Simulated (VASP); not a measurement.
# LaSi2Pt2 (P4/nmm) in VASP: notebook, part 2 of 2

VASP 6.6.1.

**5. Single point, PBEsol**

This run uses another cell than the first one, of 20.13 Å³/atom.

File INCAR:

```
SYSTEM = LaSi2Pt2
ALGO = Normal
EDIFF = 1E-6
ENCUT = 520
GGA = PS
ISIF = 2
ISMEAR = -1
LASPH = .TRUE.
LCHARG = .TRUE.
LELF = .TRUE.
LREAL = .FALSE.
LVHAR = .TRUE.
LWAVE = .FALSE.
NBANDS = 50
NELM = 80
PREC = Accurate
SIGMA = 0.1
```

File KPOINTS:

```
k-points
0
G
  6 6 3
  0 0 0
```

File POSCAR:

```
LaSi2Pt2
1.0
    4.4449362403      0.0000000000      0.0000000000
    0.0000000000      4.4449362403      0.0000000000
    0.0000000000      0.0000000000     10.1873143894
La Si Pt
2 4 4
Direct
    0.0000000000      0.5000000000      0.2560500000
    0.5000000000      0.0000000000      0.7439500000
    0.0000000000      0.0000000000      0.5000000000
    0.5000000000      0.5000000000      0.5000000000
    0.0000000000      0.5000000000      0.8718400000
    0.5000000000      0.0000000000      0.1281600000
    0.0000000000      0.0000000000      0.0000000000
    0.5000000000      0.5000000000      0.0000000000
    0.0000000000      0.5000000000      0.6204600000
    0.5000000000      0.0000000000      0.3795400000
```

Potentials or basis: VASP PAW PBE potentials, release 64 (La, Si, Pt).

Command:

```sh
> cat potpaw_PBE.64/La/POTCAR potpaw_PBE.64/Si/POTCAR potpaw_PBE.64/Pt/POTCAR > POTCAR
> mpirun -np 1 vasp_std > vasp.out
```

OUTCAR:

```text
SYSTEM = LaSi2Pt2
   EDIFF = 1E-6
   ENCUT = 520
   GGA = PS
   ISIF = 2
   ISMEAR = -1
   LASPH = .TRUE.
   LREAL = .FALSE.
   NELM = 80
   PREC = Accurate

 ion  position               nearest neighbor table
   1  0.000  0.500  0.256-   3 3.33   4 3.33   3 3.33   4 3.33  10 3.39  10 3.39  10 3.39  10 3.39
                             6 3.40   6 3.40   6 3.40   6 3.40   8 3.43   8 3.43   7 3.43   7 3.43
   2  0.500  0.000  0.744-   3 3.33   4 3.33   4 3.33   3 3.33   9 3.39   9 3.39   9 3.39   9 3.39
                             5 3.40   5 3.40   5 3.40   5 3.40   7 3.43   8 3.43   7 3.43   8 3.43
   3  0.000  0.000  0.500-   9 2.54  10 2.54   9 2.54  10 2.54   4 3.14   4 3.14   4 3.14   4 3.14
[... 1289 lines left out ...]

 VOLUME and BASIS-vectors are now :
 -----------------------------------------------------------------------------
  energy-cutoff  :      520.00
  volume of cell :      201.28
      direct lattice vectors                 reciprocal lattice vectors
     4.444936240  0.000000000  0.000000000     0.224975106  0.000000000  0.000000000
     0.000000000  4.444936240  0.000000000     0.000000000  0.224975106  0.000000000
     0.000000000  0.000000000 10.187314389     0.000000000  0.000000000  0.098161298

 POSITION                                       TOTAL-FORCE (eV/Angst)
 -----------------------------------------------------------------------------------
      0.00000      2.22247      2.60846         0.000000      0.000000     -0.095935
      2.22247      0.00000      7.57885         0.000000     -0.000000      0.095935
      0.00000      0.00000      5.09366         0.000000     -0.000000      0.000000
      2.22247      2.22247      5.09366        -0.000000      0.000000      0.000000
      0.00000      2.22247      8.88171         0.000000     -0.000000      0.311613
      2.22247      0.00000      1.30561         0.000000     -0.000000     -0.311613
      0.00000      0.00000      0.00000        -0.000000      0.000000      0.000000
      2.22247      2.22247      0.00000         0.000000     -0.000000      0.000000
      0.00000      2.22247      6.32082        -0.000000      0.000000     -0.347398
      2.22247      0.00000      3.86649         0.000000      0.000000      0.347398
 -----------------------------------------------------------------------------------
    total drift:                                0.000000      0.000000      0.000000

  FREE ENERGIE OF THE ION-ELECTRON SYSTEM (eV)
  ---------------------------------------------------
  free  energy   TOTEN  =       -72.2007000712 eV

  energy  without entropy=      -72.0121242604  energy(sigma->0) =      -72.10641217
```

OSZICAR:

```text
N       E                     dE             d eps       ncg     rms          rms(c)
DAV:   1     0.730770016510E+03    0.73077E+03   -0.29912E+04  2016   0.203E+03
DAV:   2     0.105155805473E+03   -0.62561E+03   -0.57407E+03  2256   0.413E+02
DAV:   3    -0.435127635835E+02   -0.14867E+03   -0.13472E+03  2782   0.178E+02
DAV:   4    -0.733978531673E+02   -0.29885E+02   -0.27256E+02  3646   0.728E+01
DAV:   5    -0.765411704024E+02   -0.31433E+01   -0.30461E+01  3616   0.233E+01    0.211E+01
DAV:   6    -0.753394152061E+02    0.12018E+01   -0.83256E+01  3320   0.385E+01    0.155E+01
DAV:   7    -0.723637614672E+02    0.29757E+01   -0.16151E+01  3336   0.250E+01    0.534E+00
DAV:   8    -0.723145188118E+02    0.49243E-01   -0.49484E+00  3264   0.917E+00    0.328E+00
DAV:   9    -0.722007569183E+02    0.11376E+00   -0.73406E-01  3360   0.495E+00    0.745E-01
DAV:  10    -0.722002463029E+02    0.51062E-03   -0.69897E-02  3328   0.159E+00    0.518E-01
DAV:  11    -0.721999012266E+02    0.34508E-03   -0.13633E-02  3664   0.709E-01    0.299E-01
DAV:  12    -0.722006143411E+02   -0.71311E-03   -0.37495E-03  3224   0.285E-01    0.668E-02
DAV:  13    -0.722006462029E+02   -0.31862E-04   -0.64651E-04  3896   0.139E-01    0.416E-02
DAV:  14    -0.722006915149E+02   -0.45312E-04   -0.17947E-04  3480   0.622E-02    0.177E-02
DAV:  15    -0.722006969441E+02   -0.54292E-05   -0.44353E-05  3672   0.289E-02    0.105E-02
DAV:  16    -0.722006994449E+02   -0.25008E-05   -0.20883E-05  3024   0.189E-02    0.281E-03
DAV:  17    -0.722007000712E+02   -0.62634E-06   -0.32135E-06  2168   0.116E-02
   1 F= -.72200700E+02 E0= -.72106412E+02  d E =-.188576E+00
```

Wall time 3.7 min (1 thread of Intel Xeon Platinum 8488C (Sapphire Rapids), shared host); peak memory 0.42 GiB.

Results:

| Property | Result |
| --- | --- |
| Free energy | -72.2007 eV |
| Pressure | -14.4 GPa |
| Largest force | 0.347 eV/Å |
| Band gap on the k mesh | zero (bands 39 and 40 overlap by 1.70 eV) |

Forces in eV/Å, atoms in the order of the input:
```
La   0.000  0.000 -0.096
La   0.000  0.000  0.096
Si   0.000  0.000  0.000
Si   0.000  0.000  0.000
Si   0.000  0.000  0.312
Si   0.000  0.000 -0.312
Pt   0.000  0.000  0.000
Pt   0.000  0.000  0.000
Pt   0.000  0.000 -0.347
Pt   0.000  0.000  0.347
```

Levels at points of the mesh, in eV from the Fermi level:
```tsv
k point	band 34	band 35	band 36	band 37	band 38	band 39	band 40	band 41	band 42	band 43
(0.00, 0.00, 0.00)	-1.12	-1.00	-0.87	-0.87	0.17	0.44	0.79	1.43	1.43	1.75
(0.50, 0.00, 0.00)	-2.87	-0.91	-0.91	-0.48	-0.48	0.04	0.04	1.41	1.41	1.62
(0.50, 0.50, 0.00)	-2.50	-1.91	-1.91	-1.74	-1.74	-0.96	-0.96	-0.59	-0.59	2.11
```

Caveat: the cell stands under tension; the PAW data sets were made with another functional, which shifts forces and pressure a little; spin-orbit coupling is left out, which moves the levels of the heavy elements.

**6. Summary**

```csv
cell,gap on the mesh (eV),pressure (GPa),largest force (eV/Å)
"a = 4.342, b = 4.342, c = 9.950 Å, 10 atoms",none,-6.7,0.13
"a = 4.377, b = 4.377, c = 10.031 Å, 10 atoms",none,-9.7,0.21
"a = 4.411, b = 4.411, c = 10.110 Å, 10 atoms",none,-12.2,0.29
"a = 4.445, b = 4.445, c = 10.187 Å, 10 atoms",none,-14.4,0.35
```

Alike in all rows: task single point; level PBEsol; potentials or basis VASP PAW PBE potentials, release 64 (La, Si, Pt); no spin polarisation; k mesh 6 × 6 × 3; cutoff (eV) 520; smearing fermi-dirac 0.1 eV.

Caveats: the cell stands under tension; the PAW data sets were made with another functional, which shifts forces and pressure a little; spin-orbit coupling is left out, which moves the levels of the heavy elements.

Absolute energies hang on the potentials; compare differences alone.
